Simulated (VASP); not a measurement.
# NaNiO2 (C2/m) in VASP: single point with r2SCAN

Aim: the single point of NaNiO2 with r2SCAN.

All numbers are computed with VASP 6.6.1; they aren't measurements. Logs are shortened: lines on timing, memory, paths and dates and some standing lists are left out, and cuts for length are marked.

### 1 The cell of the first run

The structure is monoclinic, space group C2/m (No. 12). Conventional cell: a = 5.365 Å, b = 2.879 Å, c = 5.627 Å, α = 90.00°, β = 110.50°, γ = 90.00°. Ni (site symmetry 2/m) has 6 O at 1.96 to 2.18 Å within 2.6 Å. Within 3.2 Å of Na (site symmetry 2/m) lie 6 O at 2.31 to 2.36 Å and 6 Na at 2.88 to 3.04 Å and 6 Ni at 3.13 to 3.16 Å. Within 2.7 Å of O (site symmetry m) lie 3 Ni at 1.96 to 2.18 Å and 3 Na at 2.31 to 2.36 Å and 1 O at 2.67 Å.

### 2 Single point, r2SCAN, collinear spin, ferromagnetic start (10.18 Å³/atom)

POSCAR

```
NaNiO2
1.0
    2.6826495210     -1.4394704747      0.0000000000
    2.6826495210      1.4394704747      0.0000000000
   -1.9706242699      0.0000000000      5.2706740289
Ni Na O
1 1 2
Direct
    0.0000000000      0.0000000000      0.0000000000
    0.5000000000      0.5000000000      0.5000000000
    0.7220000000      0.7220000000      0.2050000000
    0.2780000000      0.2780000000      0.7950000000
```

INCAR.step1

```
ALGO     = Normal         # electronic algorithm
EDIFF    = 1E-5           # SCF threshold, eV
ENCUT    = 660            # plane-wave cutoff, eV
GGA      = PE             # functional
GGA_COMPAT= F            
ISMEAR   = -1             # smearing method
ISPIN    = 2              # spin polarisation
LASPH    = T              # aspherical terms in the spheres
LCHARG   = F              # write CHGCAR
LMAXMIX  = 4              # l up to which the mixer works
LREAL    = F              # projectors in reciprocal space
LWAVE    = T              # write WAVECAR
MAGMOM   = 1 0 0 0        # initial moments
NBANDS   = 26             # bands
NELM     = 200            # most SCF steps
PREC     = Accurate       # precision mode
SIGMA    = 0.05           # smearing width, eV
```

INCAR.step2

```
ALGO     = Normal         # electronic algorithm
EDIFF    = 1E-6           # SCF threshold, eV
ENCUT    = 660            # plane-wave cutoff, eV
GGA_COMPAT= F            
ISIF     = 2              # what is computed and relaxed
ISMEAR   = -1             # smearing method
ISPIN    = 2              # spin polarisation
ISTART   = 1            
LASPH    = T              # aspherical terms in the spheres
LCHARG   = F              # write CHGCAR
LMAXMIX  = 4              # l up to which the mixer works
LMIXTAU  = T            
LORBIT   = 11             # projections on sites
LREAL    = F              # projectors in reciprocal space
LWAVE    = F              # write WAVECAR
MAGMOM   = 1 0 0 0        # initial moments
METAGGA  = R2SCAN         # meta-GGA
NBANDS   = 26             # bands
NELM     = 200            # most SCF steps
PREC     = Accurate       # precision mode
SIGMA    = 0.05           # smearing width, eV
```

KPOINTS

```
k-points
0
Gamma
  11 11 5
```

Potentials or basis: VASP PAW PBE potentials, release 64 (Ni, Na_pv, O).

Started as:

```bash
> cat potpaw_PBE.64/Ni/POTCAR potpaw_PBE.64/Na_pv/POTCAR potpaw_PBE.64/O/POTCAR > POTCAR
> cp INCAR.step1 INCAR
> mpirun -np 1 vasp_std > vasp.out
> cp INCAR.step2 INCAR
> mpirun -np 1 vasp_std > vasp.out
```

OUTCAR:

```text
EDIFF = 1E-6
   ENCUT = 660
   ISIF = 2
   ISMEAR = -1
   ISPIN = 2
   ISTART = 1
   LASPH = T
   LORBIT = 11
   LREAL = F
   METAGGA = R2SCAN
   NELM = 200
   PREC = Accurate

 ion  position               nearest neighbor table
   1  0.000  0.000  0.000-   3 1.96   3 1.96   4 1.96   4 1.96   3 2.18   4 2.18
   2  0.500  0.500  0.500-   4 2.31   4 2.31   3 2.31   3 2.31   3 2.36   4 2.36
   3  0.722  0.722  0.205-   1 1.96   1 1.96   1 2.18   2 2.31   2 2.31   2 2.36
   4  0.278  0.278  0.795-   1 1.96   1 1.96   1 2.18   2 2.31   2 2.31   2 2.36

  LATTYP: Found a base centered monoclinic cell.
 ALAT       =     5.3652990420
 B/A-ratio  =     0.5365853659
 C/A-ratio  =     1.0487804878
 COS(beta)  =    -0.3502073812

  Lattice vectors:

 A1 = (   2.6826495210,  -1.4394704747,   0.0000000000)
 A2 = (   2.6826495210,   1.4394704747,   0.0000000000)
 A3 = (  -1.9706242699,   0.0000000000,   5.2706740289)

Analysis of symmetry for initial positions (statically):
=====================================================================
 Subroutine PRICEL returns:
 Original cell was already a primitive cell.

 Routine SETGRP: Setting up the symmetry group for a
 base centered monoclinic supercell.

 Subroutine GETGRP returns: Found  4 space group operations
 (whereof  4 operations were pure point group operations)
 out of a pool of  4 trial point group operations.

The static configuration has the point symmetry C_2h.

Analysis of symmetry for dynamics (positions and initial velocities):
=====================================================================
 Subroutine PRICEL returns:
 Original cell was already a primitive cell.

 Routine SETGRP: Setting up the symmetry group for a
 base centered monoclinic supercell.

 Subroutine GETGRP returns: Found  4 space group operations
 (whereof  4 operations were pure point group operations)
 out of a pool of  4 trial point group operations.

The dynamic configuration has the point symmetry C_2h.

Analysis of structural, dynamic, and magnetic symmetry:
=====================================================================
 Subroutine PRICEL returns:
 Original cell was already a primitive cell.

 Routine SETGRP: Setting up the symmetry group for a
 base centered monoclinic supercell.

 Subroutine GETGRP returns: Found  4 space group operations
 (whereof  4 operations were pure point group operations)
 out of a pool of  4 trial point group operations.

The overall configuration has the point symmetry C_2h.

 Subroutine INISYM returns: Found  4 space group operations
 (whereof  4 operations are pure point group operations),
 and found     1 'primitive' translations

----------------------------------------------------------------------------------------

                                     Primitive cell

  volume of cell :      40.7064

  direct lattice vectors                    reciprocal lattice vectors
     2.682649521 -1.439470475  0.000000000     0.186382901 -0.347349952  0.069685711
     2.682649521  1.439470475  0.000000000     0.186382901  0.347349952  0.069685711
    -1.970624270  0.000000000  5.270674029     0.000000000  0.000000000  0.189729054

  length of vectors
     3.044451297  3.044451297  5.627020946     0.400308223  0.400308223  0.189729054

  position of ions in fractional coordinates (direct lattice)
     0.000000000  0.000000000  0.000000000
     0.500000000  0.500000000  0.500000000
     0.722000000  0.722000000  0.205000000
     0.278000000  0.278000000  0.795000000

  ion indices of the primitive-cell ions
   primitive index   ion index
                 1           1
                 2           2
                 3           3
                 4           4

----------------------------------------------------------------------------------------

 KPOINTS: k-points

Automatic generation of k-mesh.
 Grid dimensions read from file:
 generate k-points for:   11   11    5

 Generating k-lattice:

  Cartesian coordinates                     Fractional coordinates (reciprocal lattice)
     0.016943900 -0.031577268  0.006335065     0.090909091  0.000000000  0.000000000
     0.016943900  0.031577268  0.006335065     0.000000000  0.090909091  0.000000000
     0.000000000  0.000000000  0.037945811     0.000000000  0.000000000  0.200000000

  Length of vectors
     0.036391657  0.036391657  0.037945811

  Shift w.r.t. Gamma in fractional coordinates (k-lattice)
     0.000000000  0.000000000  0.000000000

 Subroutine IBZKPT returns following result:
 ===========================================

 Found    168 irreducible k-points:

 Following reciprocal coordinates:
            Coordinates               Weight
  0.000000  0.000000  0.000000      1.000000
  0.090909 -0.000000  0.000000      4.000000
  0.181818  0.000000  0.000000      4.000000
  0.272727  0.000000 -0.000000      4.000000
  0.363636 -0.000000  0.000000      4.000000
  0.454545 -0.000000  0.000000      4.000000
[... 16 lines left out ...]
 -0.272727  0.181818 -0.000000      4.000000
 -0.181818  0.181818  0.000000      2.000000
 [... further k-points ...]
   k-points           NKPTS =    168   k-points in BZ     NKDIM =    168   number of bands    NBANDS=     26
   number of dos      NEDOS =    301   number of ions     NIONS =      4
   total plane-waves  NPLWV =  37632
   dimension x,y,z NGX =    28 NGY =   28 NGZ =   48
   dimension x,y,z NGXF=    56 NGYF=   56 NGZF=   96
   ions per type =               1   1   2
   NGX,Y,Z   is equivalent  to a cutoff of  15.29, 15.29, 14.18 a.u.
   NGXF,Y,Z  is equivalent  to a cutoff of  30.58, 30.58, 28.36 a.u.
 SYSTEM =  unknown system
   PREC   = accura    normal or accurate (medium, high low for compatibility)
   ISTART =      1    job   : 0-new  1-cont  2-samecut
   ICHARG =      0    charge: 1-file 2-atom 10-const
   ISPIN  =      2    spin polarized calculation?
   LNONCOLLINEAR =      F non collinear calculations
   LSORBIT =      F    spin-orbit coupling
   LASPH  =      T    aspherical Exc in radial PAW
   ENCUT  =  660.0 eV  48.51 Ry    6.96 a.u.   6.38  6.38 11.79*2*pi/ulx,y,z
   NELM   =    200;   NELMIN=  2; NELMDL=  0     # of ELM steps
   EDIFF  = 0.1E-05   stopping-criterion for ELM
   LREAL  =      F    real-space projection
   EDIFFG = 0.1E-04   stopping-criterion for IOM
   NSW    =      0    number of steps for IOM
   IBRION =     -1    ionic relax: 0-MD 1-quasi-New 2-CG
   NFREE  =      0    steps in history (QN), initial steepest desc. (CG)
   ISIF   =      2    stress and relaxation
   ISYM   =      2    0-nonsym 1-usesym 2-fastsym
   POTIM  = 0.5000    time-step for ionic-motion
   TEBEG  =    0.0;   TEEND  =   0.0 temperature during run
   PSTRESS=    0.0 pullay stress
   NELECT =      29.0000    total number of electrons
   NUPDOWN=      -1.0000    fix difference up-down
   EMIN   =  10.00;   EMAX   =-10.00  energy-range for DOS
   EFERMI =   0.00;   METHOD = LEGACY
   ISMEAR =    -1;   SIGMA  =   0.05  broadening in eV -4-tet -1-fermi 0-gaus
   EFERMI_NEDOS =   21; number of points for ismear=-14 and -15
   IALGO  =     38    algorithm
   IMIX   =      4    mixing-type and parameters
     AMIX     =   0.40;   BMIX     =  1.00
     AMIX_MAG =   1.60;   BMIX_MAG =  1.00
  volume/ion in A,a.u.               =      10.18        68.68
  Fermi-wavevector in a.u.,A,eV,Ry     =   1.462132  2.763029 29.086938  2.137830
  Thomas-Fermi vector in A             =   2.578381
   LORBIT       =     11    0 simple, 1 ext, 2 COOP (PROOUT), +10 PAW based schemes
   METAGGA = R2SCAN    functional components
   LHFCALC =     F    Hartree Fock is set to
   AEXX    =    0.0000 exact exchange contribution
   IVDW    =     0    specifies the selected vdW correction
   LEPSILON=     F    determine dielectric tensor
   LRPA    =     F    only Hartree local field effects (RPA)
 spin polarized calculation
  energy-cutoff  :      660.00
  volume of cell :       40.71
 maximum number of plane-waves:      1582
 NGX is ok and might be reduce to    28
   NGX = 13   NGY = 13   NGZ = 23

 number of electron      28.9999987 magnetization       1.0000000

 Free energy of the ion-electron system (eV)
  ---------------------------------------------------
  ext. energy  EPLUGINS =         0.00000000
  ---------------------------------------------------
  free energy    TOTEN  =       -33.01052064 eV

  energy without entropy =      -33.00822410  energy(sigma->0) =      -33.00937237

 E-fermi :   3.9750     XC(G=0): -11.8810

 val. band max:        3.9592101765   @ k =   0.0000   0.0000   0.2000
 cond. band min:       3.9979459126   @ k =   0.0000   0.0000   0.4000
 fundamental gap:      0.0387357360
 Fermi energy:         3.9749866612

 spin component 1

 k-point     1 :       0.0000    0.0000    0.0000
  band No.  band energies     occupation
      1     -19.1848      1.00000
      2     -19.0130      1.00000
      3     -19.0071      1.00000
      4     -15.8072      1.00000
      5     -14.4156      1.00000
      6      -2.1440      1.00000
[... 685 lines left out ...]
     25      23.5692      0.00000
     26      25.3262      0.00000

 [... further k-points ...]

 spin component 2

 k-point     1 :       0.0000    0.0000    0.0000
  band No.  band energies     occupation
      1     -19.1807      1.00000
      2     -19.0095      1.00000
      3     -19.0069      1.00000
      4     -15.7303      1.00000
      5     -14.3303      1.00000
      6      -1.9846      1.00000
[... 685 lines left out ...]
     25      23.6379      0.00000
     26      25.4302      0.00000

 [... further k-points ...]

------------------------ aborting loop because EDIFF is reached ----------------------------------------

  FORCE on cell =-STRESS in cart. coord.  units (eV):
  Direction    XX          YY          ZZ          XY          YZ          ZX
  --------------------------------------------------------------------------------------
  -------------------------------------------------------------------------------------
  Total       -1.8480305     -2.5984337     -2.5720287      0.0000000      0.0000000     -0.6947435
  in kB      -72.7372459   -102.2726192   -101.2333359      0.0000000      0.0000000    -27.3446412
  external PRESSURE =     -92.0810670 kB  Pullay stress =       0.0000000 kB

 VOLUME and BASIS-vectors are now :
 -----------------------------------------------------------------------------
  energy-cutoff  :      660.00
  volume of cell :       40.71
      direct lattice vectors                 reciprocal lattice vectors
     2.682649521 -1.439470475  0.000000000     0.186382901 -0.347349952  0.069685711
     2.682649521  1.439470475  0.000000000     0.186382901  0.347349952  0.069685711
    -1.970624270  0.000000000  5.270674029     0.000000000  0.000000000  0.189729054

 POSITION                                       TOTAL-FORCE (eV/Angst)
 -----------------------------------------------------------------------------------
      0.00000      0.00000      0.00000         0.000000      0.000000      0.000000
      1.69734      0.00000      2.63534         0.000000      0.000000      0.000000
      3.46977      0.00000      1.08049        -0.384110      0.000000     -1.067262
     -0.07509      0.00000      4.19019         0.384110      0.000000      1.067262
 -----------------------------------------------------------------------------------
    total drift:                                0.000000     -0.000000      0.000000

  FREE ENERGIE OF THE ION-ELECTRON SYSTEM (eV)
  ---------------------------------------------------
  free  energy   TOTEN  =       -33.0105206398 eV

  energy  without entropy=      -33.0082241042  energy(sigma->0) =      -33.00937237

 total charge

# of ion       s       p       d       tot
------------------------------------------
    1        0.398   0.537   8.098   9.034
    2        0.062   6.007   0.000   6.069
    3        1.563   3.419   0.000   4.982
    4        1.563   3.419   0.000   4.982
--------------------------------------------------
tot          3.586  13.383   8.098  25.068

 magnetization (x)

# of ion       s       p       d       tot
------------------------------------------
    1        0.008   0.002   0.892   0.902
    2        0.002   0.001   0.000   0.003
    3        0.007   0.033   0.000   0.040
    4        0.007   0.033   0.000   0.040
--------------------------------------------------
tot          0.024   0.069   0.892   0.985
```

Wall time 55 min (1 thread of AMD EPYC 7R13, shared host); peak memory 0.48 GiB.

What came out:

```
Free energy                                           : -33.0105 eV
Pressure                                              : -9.2 GPa
Largest force                                         : 1.134 eV/Å
Net moment                                            : 1.00 μB per cell
Site moments                                          : Ni +0.90; Na +0.00; O +0.04 μB
Valence electrons inside the program's atomic spheres : Ni 9.03; Na 6.07; O 4.98
```

Forces in eV/Å, atoms in the order of the input:
```
Ni   0.000  0.000  0.000
Na   0.000  0.000  0.000
O   -0.384  0.000 -1.067
O    0.384  0.000  1.067
```

Levels at points of the mesh, in eV from the Fermi level:
Spin up:
| k point | band 13 | band 14 | band 15 | band 16 | band 17 | band 18 |
| --- | --- | --- | --- | --- | --- | --- |
| (0.00, 0.00, 0.00) | -1.66 | -1.63 | -0.04 | 0.90 | 4.48 | 8.38 |
Spin down:
```tsv
k point	band 10	band 11	band 12	band 13	band 14	band 15	band 16	band 17	band 18	band 19
(0.00, 0.00, 0.00)	-1.87	-1.84	-1.66	-1.31	-1.29	1.85	1.91	4.63	8.46	10.70
```

Caveat: the cell stands under tension; the PAW data sets were made with another functional, which shifts forces and pressure a little; a cell with one magnetic atom can't hold antiferromagnetic order, which such compounds often take; semilocal functionals often make such compounds metallic where correlation or magnetic order opens a gap, which also shifts bond lengths.
